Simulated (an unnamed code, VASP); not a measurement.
# AgCl in two plane-wave programs, part 2 of 2

Wanted: the spread between two codes on one cell, functional and k mesh. The cell is taken from a series of VASP runs on this material, whose earlier steps may have relaxed, scaled or displaced it; both programs get it as it stands.

VASP 6.6.1 and the unnamed code.

So far. Step 3 (VASP: single point, LDA): The run ends at a pressure of -7.80 GPa. Step 5 (VASP: band structure, LDA, spin-orbit coupling): The run ends at a pressure of -7.85 GPa.

## Step 6: unnamed code: band structure, LDA, spin-orbit coupling

Level of this step: the unnamed code beside VASP: Kohn-Sham DFT, plane waves, LDA, spin-orbit coupling (unnamed code).

The same cell, functional (in two slightly different forms), mesh and smearing now go to the unnamed code, which takes its cutoff from its data sets.

The cell is taken from a series of VASP runs on this material, whose earlier steps may have relaxed, scaled or displaced it; both programs get it as it stands.

Input file input.yaml:

```yaml
crystal:
  lattice:
    - [3.433973, 0.0, 0.0]
    - [0.0, 3.433973, 0.0]
    - [0.0, 0.0, 3.433973]
  atoms:
    - { symbol: Ag, position: [0.0, 0.0, 0.0] }
    - { symbol: Cl, position: [0.5, 0.5, 0.5] }
hamiltonian:
  xc: lda
  pseudopotentials: { kind: paw_fr }
magnetization:
  noncollinear: true
  spin_orbit: true
kpoints:
  mp_grid: { grid: [8, 8, 8] }
  band_path:
    path:
      - [0.0, 0.0, 0.0]
      - [0.0, 0.1, 0.0]
      - [0.0, 0.2, 0.0]
      - [0.0, 0.3, 0.0]
      - [0.0, 0.43333, 0.0]
      - [0.0, 0.5, 0.0]
      - [0.1, 0.5, 0.0]
      - [0.2, 0.5, 0.0]
      - [0.33333, 0.5, 0.0]
      - [0.43333, 0.5, 0.0]
      - [0.5, 0.5, 0.0]
      - [0.36667, 0.36667, 0.0]
      - [0.26667, 0.26667, 0.0]
      - [0.16667, 0.16667, 0.0]
      - [0.06667, 0.06667, 0.0]
      - [0.03333, 0.03333, 0.03333]
      - [0.13333, 0.13333, 0.13333]
      - [0.23333, 0.23333, 0.23333]
      - [0.33333, 0.33333, 0.33333]
      - [0.46667, 0.46667, 0.46667]
      - [0.46667, 0.5, 0.46667]
      - [0.36667, 0.5, 0.36667]
      - [0.23333, 0.5, 0.23333]
      - [0.13333, 0.5, 0.13333]
      - [0.03333, 0.5, 0.03333]
      - [0.5, 0.5, 0.03333]
      - [0.5, 0.5, 0.16667]
      - [0.5, 0.5, 0.26667]
      - [0.5, 0.5, 0.36667]
      - [0.5, 0.5, 0.5]
    npoints: 1
scf:
  occupations: { method: gaussian, width: 0.02 }
  n_extra_bands: 14
output:
  forces: true
  stress: true
  eigenvalues: true
```

Started as:

```
> dft run input.yaml --threads 2 --pin off --max-ram 4608MiB --backend cpu --events-out ev --progress --plain --runs-dir out
```

Numbers of over 12 decimals in the logs are rounded to 6 here.

The program printed:

```text
[...]
non-collinear run that drives no moment, with spin-orbit: no starting moment large enough to seed its density (crystal.atoms[].spin), no starting occupations that ask for one, no magnetisation constraint and no magnetic field, so the semilocal B_xc is pinned to zero
Crystal: 2 atoms, lattice volume = 40.494 Å³
Basis set: ecut = 420 eV, 751 PW (Γ)
[...]
k-point 1: bands = [... 22 lower, 6.9563, 6.9563, 7.1072, 7.1072, 9.1792, 9.1792, 17.2866, 17.2866, ... 10 higher]
  k-point 2: bands = [... 22 lower, 7.4810, 7.4810, 7.6362, 7.6362, 10.3710, 10.3710, 16.4731, 16.4731, ... 10 higher]
  k-point 34: bands = [... 22 lower, 7.9178, 7.9178, 8.0498, 8.0498, 12.3913, 12.3913, 12.7389, 12.7389, ... 10 higher]
[key lines of the parts left out:]
SCF converged after 7 iterations
Magnetization: |M| = 0.0000 μB,  M = (+0.0000, +0.0000, +0.0000) μB
Free energy (F): -8504.804617 eV
Fermi energy:    8.304420 eV
P = ⅓ Tr σ = -7.6112 GPa (-76.112 kbar)
```

Wall time 5.7 s (2 threads of AMD EPYC 7B13 (Zen 3), shared host); peak memory 0.48 GiB.

## Step 7: Differences

What differs besides the data sets and the points named for the pairs above, as far as they apply: spin-orbit coupling enters by fully relativistic files in the unnamed code and inside the spheres in VASP; the data sets hold 26 valence electrons in the unnamed code (fully relativistic PAW (standard-fr) files) and 18 in VASP. Total energies have different zeros and are not compared.

Compared:

| quantity | unnamed code | VASP | difference |
| --- | --- | --- | --- |
| pressure (GPa) | -7.61 | -7.85 | +0.23 |
| gap over the path points (eV) | 0.185 | 0.215 | -0.030 |

Levels at points of the path, from each program's valence-band top (eV; 8 filled, then empty):

```csv
k (reciprocal lattice),unnamed code,VASP
0.000 0.000 0.000,-1.71 -1.71 -1.71 -1.71 -1.56 -1.56 -1.56 -1.56 0.18 0.18 9.08 9.08 9.08 9.08,-1.72 -1.72 -1.70 -1.70 -1.55 -1.55 -1.55 -1.55 0.21 0.21 9.20 9.20 9.20 9.20
0.000 0.100 0.000,-1.95 -1.95 -1.85 -1.85 -1.36 -1.36 -1.21 -1.21 0.74 0.74 9.08 9.08 9.11 9.11,-1.94 -1.94 -1.86 -1.86 -1.36 -1.36 -1.21 -1.21 0.77 0.77 9.20 9.20 9.21 9.21
0.000 0.200 0.000,-2.06 -2.06 -1.86 -1.86 -0.93 -0.93 -0.78 -0.78 1.68 1.68 8.75 8.75 9.07 9.07,-2.07 -2.07 -1.87 -1.87 -0.93 -0.93 -0.78 -0.78 1.71 1.71 8.81 8.81 9.19 9.19
0.000 0.300 0.000,-1.87 -1.87 -1.85 -1.85 -0.54 -0.54 -0.39 -0.39 2.64 2.64 7.63 7.63 9.05 9.05,-1.88 -1.88 -1.86 -1.86 -0.54 -0.54 -0.39 -0.39 2.66 2.66 7.66 7.66 9.18 9.18
0.000 0.433 0.000,-1.83 -1.83 -1.59 -1.59 -0.20 -0.20 -0.05 -0.05 3.99 3.99 5.80 5.80 9.03 9.03,-1.84 -1.84 -1.60 -1.60 -0.20 -0.20 -0.05 -0.05 4.01 4.01 5.83 5.83 9.16 9.16
0.000 0.500 0.000,-1.83 -1.83 -1.55 -1.55 -0.15 -0.15 0.00 0.00 4.52 4.52 5.20 5.20 9.03 9.03,-1.84 -1.84 -1.56 -1.56 -0.15 -0.15 0.00 0.00 4.54 4.54 5.22 5.22 9.16 9.16
0.100 0.500 0.000,-1.86 -1.86 -1.56 -1.56 -0.44 -0.44 -0.12 -0.12 4.87 4.87 4.95 4.95 9.30 9.30,-1.87 -1.87 -1.57 -1.57 -0.44 -0.44 -0.12 -0.12 4.90 4.90 4.97 4.97 9.44 9.44
0.200 0.500 0.000,-1.95 -1.95 -1.61 -1.61 -1.10 -1.10 -0.31 -0.31 4.13 4.13 5.88 5.88 9.29 9.29,-1.96 -1.96 -1.62 -1.62 -1.10 -1.10 -0.31 -0.31 4.16 4.16 5.90 5.90 9.34 9.34
0.333 0.500 0.000,-2.13 -2.13 -1.91 -1.91 -1.52 -1.52 -0.66 -0.66 3.05 3.05 7.30 7.30 8.87 8.87,-2.14 -2.14 -1.92 -1.92 -1.53 -1.53 -0.66 -0.66 3.08 3.08 7.32 7.32 8.89 8.89
0.433 0.500 0.000,-2.21 -2.21 -2.02 -2.02 -1.54 -1.54 -0.90 -0.90 2.54 2.54 8.24 8.24 8.65 8.65,-2.22 -2.22 -2.03 -2.03 -1.55 -1.55 -0.90 -0.90 2.57 2.57 8.26 8.26 8.66 8.66
```

Among the levels compared at these points, filled levels agree within 12 meV and empty ones within 137 meV.

## Step 8: VASP: band structure, LDA

Levels along a path test the potential and the projectors away from the mesh points. The cell compared in this pair holds 41.10 Å³, against 40.49 Å³ for the pair before.

Input file INCAR:

```
SYSTEM = AgCl
PREC = Accurate
ENCUT = 400
EDIFF = 1E-06
NELM = 100
ISMEAR = 0
SIGMA = 0.02
LREAL = .FALSE.
ALGO = Normal
GGA = CA
NBANDS = 21
LASPH = .TRUE.
LORBIT = 11
LWAVE = .FALSE.
LCHARG = .FALSE.
KPAR = 4
ISIF = 2
```

Input file POSCAR:

```
AgCl
1.0
    3.4511428650      0.0000000000      0.0000000000
    0.0000000000      3.4511428650      0.0000000000
    0.0000000000      0.0000000000      3.4511428650
Ag Cl
1 1
Direct
    0.0000000000      0.0000000000      0.0000000000
    0.5000000000      0.5000000000      0.5000000000
```

Input file KPOINTS:

```
Automatic mesh
0
Gamma
8 8 8
0 0 0
```

Input file KPOINTS_OPT:

```
Line mode
16
Line-mode
Reciprocal
  0.00000000   0.00000000   0.00000000 GAMMA
  0.00000000   0.50000000   0.00000000 X

  0.00000000   0.50000000   0.00000000 X
  0.50000000   0.50000000   0.00000000 M

  0.50000000   0.50000000   0.00000000 M
  0.00000000   0.00000000   0.00000000 GAMMA

  0.00000000   0.00000000   0.00000000 GAMMA
  0.50000000   0.50000000   0.50000000 R

  0.50000000   0.50000000   0.50000000 R
  0.00000000   0.50000000   0.00000000 X

  0.50000000   0.50000000   0.00000000 M
  0.50000000   0.50000000   0.50000000 R
```

The projector-augmented-wave data sets are Ag and Cl (LDA family, release 64).

Started as:

```
> mpirun -np 4 vasp_std
```

The program printed:

```text
[... set-up lines as in an earlier step ...]
 entering main loop
       N       E                     dE             d eps       ncg     rms          rms(c)
DAV:   1     0.874556345708E+02    0.87456E+02   -0.68655E+03  1510   0.618E+02
DAV:   2    -0.328902248723E+01   -0.90745E+02   -0.82121E+02  1713   0.171E+02
DAV:   3    -0.662818182845E+01   -0.33392E+01   -0.33187E+01  1784   0.332E+01
DAV:   4    -0.664742853604E+01   -0.19247E-01   -0.19244E-01  1663   0.283E+00
[...]
DAV:  10    -0.636812048596E+01   -0.97426E-05   -0.67697E-05  1655   0.583E-02    0.255E-02
DAV:  11    -0.636811866833E+01    0.18176E-05   -0.16703E-06  1710   0.957E-03    0.600E-03
DAV:  12    -0.636811856290E+01    0.10543E-06   -0.11030E-06  1195   0.602E-03
   1 F= -.63681186E+01 E0= -.63681186E+01  d E =-.431576E-28
 Start KPOINTS_OPT (optional k-point list driver)
k-point batch [1-35\96]
       N       E                     dE             ncg
DAV:   1     0.338927373491E+04   -0.10336E+05     1526
DAV:   2     0.151613013901E+03   -0.32377E+04     1713
DAV:   3     0.322009510596E+02   -0.11941E+03     1780
DAV:   4     0.315055393366E+02   -0.69541E+00     1646
DAV:   5     0.314978559890E+02   -0.76833E-02     1821
DAV:   6     0.314977394318E+02   -0.11656E-03     1660
DAV:   7     0.314977375725E+02   -0.18593E-05     1629
DAV:   8     0.314977374163E+02   -0.15611E-06     1123
[...]
k-point batch [71-96\96]
       N       E                     dE             ncg
DAV:   1     0.874454455015E+04   -0.13547E+05     1124
DAV:   2     0.639193672787E+04   -0.23526E+04     1358
DAV:   3     0.630571138017E+04   -0.86225E+02     1303
DAV:   4     0.630520968383E+04   -0.50170E+00     1241
DAV:   5     0.630520442359E+04   -0.52602E-02     1280
DAV:   6     0.630520434550E+04   -0.78083E-04     1280
DAV:   7     0.630520434431E+04   -0.11991E-05     1097
DAV:   8     0.630520434419E+04   -0.11233E-06      854
```

OUTCAR, selected parts (step 8):

```text
  Total       -2.1268454     -2.1268454     -2.1268454     -0.0000000     -0.0000000     -0.0000000
  in kB      -82.9006029    -82.9006029    -82.9006029     -0.0000000     -0.0000000     -0.0000000
  external PRESSURE =     -82.9006029 kB  Pullay stress =       0.0000000 kB

 POSITION                                       TOTAL-FORCE (eV/Angst)
 -----------------------------------------------------------------------------------
      0.00000      0.00000      0.00000         0.000000      0.000000      0.000000
      1.72557      1.72557      1.72557         0.000000      0.000000      0.000000
 -----------------------------------------------------------------------------------
    total drift:                                0.000000      0.000000     -0.000000

  FREE ENERGIE OF THE ION-ELECTRON SYSTEM (eV)
  ---------------------------------------------------
  free  energy   TOTEN  =        -6.3681185629 eV

  energy  without entropy=       -6.3681185629  energy(sigma->0) =       -6.36811856

[... 3 further parts left out ...]
[key lines of the parts left out:]
E-fermi :   3.6443
```

The run ends at a pressure of -8.29 GPa.

## Step 9: unnamed code: band structure, LDA

The same cell, functional (in two slightly different forms), mesh and smearing now go to the unnamed code, which takes its cutoff from its data sets.

The cell is taken from a series of VASP runs on this material, whose earlier steps may have relaxed, scaled or displaced it; both programs get it as it stands.

Edit input.yaml of step 6 so:

```diff
@@ -2,5 +2,5 @@
   lattice:
-    - [3.433973, 0.0, 0.0]
-    - [0.0, 3.433973, 0.0]
-    - [0.0, 0.0, 3.433973]
+    - [3.451142865, 0.0, 0.0]
+    - [0.0, 3.451142865, 0.0]
+    - [0.0, 0.0, 3.451142865]
   atoms:
@@ -10,6 +10,3 @@
   xc: lda
-  pseudopotentials: { kind: paw_fr }
-magnetization:
-  noncollinear: true
-  spin_orbit: true
+  pseudopotentials: { kind: paw }
 kpoints:
@@ -51,3 +48,3 @@
   occupations: { method: gaussian, width: 0.02 }
-  n_extra_bands: 14
+  n_extra_bands: 7
 output:
```

Started as:

```
> dft run input.yaml --threads 2 --pin off --max-ram 4608MiB --backend cpu --events-out ev --progress --plain --runs-dir out
```

The program printed:

```text
[...]
Crystal: 2 atoms, lattice volume = 41.104 Å³
Basis set: ecut = 420 eV, 799 PW (Γ)
Bands: 20, of which v1, the nominal top of the filled ones, is band 13 counted from 1 (12 counted from 0)
Symmetry: 48 space group operations
[...]
k-points: 35 of 512
[...]
k-point 0: bands = [... 9 lower, 6.0526, 6.3983, 6.3983, 6.3983, 8.1393, 17.0553, 17.0553, 21.0986, ... 3 higher]
  k-point 1: bands = [... 9 lower, 5.9139, 6.0598, 6.7945, 6.7945, 8.9156, 17.0455, 17.0535, 20.2468, ... 3 higher]
  k-point 2: bands = [... 9 lower, 5.9688, 6.0773, 7.3082, 7.3082, 10.0984, 16.1859, 17.0485, 18.9166, ... 3 higher]
  k-point 34: bands = [... 9 lower, 6.3692, 7.6778, 7.6778, 7.6778, 12.4226, 12.4226, 12.4226, 14.1926, ... 3 higher]
[key lines of the parts left out:]
SCF converged after 7 iterations
Free energy (F): -8502.499604 eV
Fermi energy:    8.004749 eV
P = ⅓ Tr σ = -8.0623 GPa (-80.623 kbar)
```

The job ended after 1.2 s (2 threads; peak memory 0.35 GiB; 2 s of CPU time).

## Step 10: Side by side

Compared:

```csv
quantity,unnamed code,VASP,difference
pressure (GPa),-8.06,-8.29,+0.23
gap over the path points (eV),0.272,0.300,-0.029
```

Levels at points of the path, from each program's valence-band top (eV; 4 filled, then empty):

```
k (reciprocal lattice)                                 unnamed                                    VASP
     0.000 0.000 0.000  -1.81 -1.47 -1.47 -1.47 0.27 9.19 9.19  -1.83 -1.47 -1.47 -1.47 0.30 9.30 9.30
     0.000 0.100 0.000  -1.86 -1.81 -1.18 -1.18 0.82 9.19 9.21  -1.86 -1.82 -1.18 -1.18 0.85 9.30 9.30
     0.000 0.200 0.000  -1.99 -1.80 -0.76 -0.76 1.75 8.82 9.18  -2.00 -1.81 -0.76 -0.76 1.78 8.87 9.30
     0.000 0.300 0.000  -1.78 -1.77 -0.38 -0.38 2.71 7.68 9.18  -1.79 -1.78 -0.38 -0.38 2.73 7.71 9.30
     0.000 0.433 0.000  -1.77 -1.49 -0.05 -0.05 4.07 5.84 9.17  -1.78 -1.50 -0.05 -0.05 4.08 5.87 9.30
     0.000 0.500 0.000    -1.77 -1.45 0.00 0.00 4.61 5.22 9.17    -1.78 -1.46 0.00 0.00 4.63 5.24 9.30
     0.100 0.500 0.000  -1.80 -1.46 -0.34 -0.06 4.92 5.03 9.44  -1.81 -1.47 -0.34 -0.06 4.94 5.04 9.57
     0.200 0.500 0.000  -1.89 -1.48 -1.03 -0.23 4.19 5.96 9.36  -1.90 -1.49 -1.03 -0.23 4.22 5.97 9.40
     0.333 0.500 0.000  -2.02 -1.80 -1.51 -0.56 3.14 7.37 8.91  -2.03 -1.81 -1.52 -0.56 3.17 7.38 8.92
     0.433 0.500 0.000  -2.09 -2.08 -1.52 -0.78 2.64 8.32 8.66  -2.10 -2.09 -1.53 -0.78 2.66 8.33 8.67
```

Among the levels compared at these points, filled levels agree within 11 meV and empty ones within 133 meV.

## Step 11: Summary of results

```json
{"difference in gap on the k mesh (single point, LDA)": "-0.029 eV", "difference in gap over the path points (band structure, LDA, spin-orbit coupling)": "-0.030 eV", "difference in gap over the path points (band structure, LDA)": "-0.029 eV"}
```

**Reading.** The difference in gap over the path points is -0.030 eV (band structure, LDA, spin-orbit coupling), within the 0.08 eV picked in this series as the mark of a large difference. 2 further runs of this series are not shown here. How closely two codes agree says nothing of how well the functional describes the real material.

[Lines on the potential files, build, host, timing and source positions are cut from VASP's logs without a mark.]

[Logs are printed without paths, hosts, clocks, repeated set-up lines and the standing remarks that a program may print on its own settings, such as how far it seeks lower states.]

[Hosts, paths, dates, database ids (printed as entryN), source tags and the programs' standing remarks are cut or masked in the printed files.]
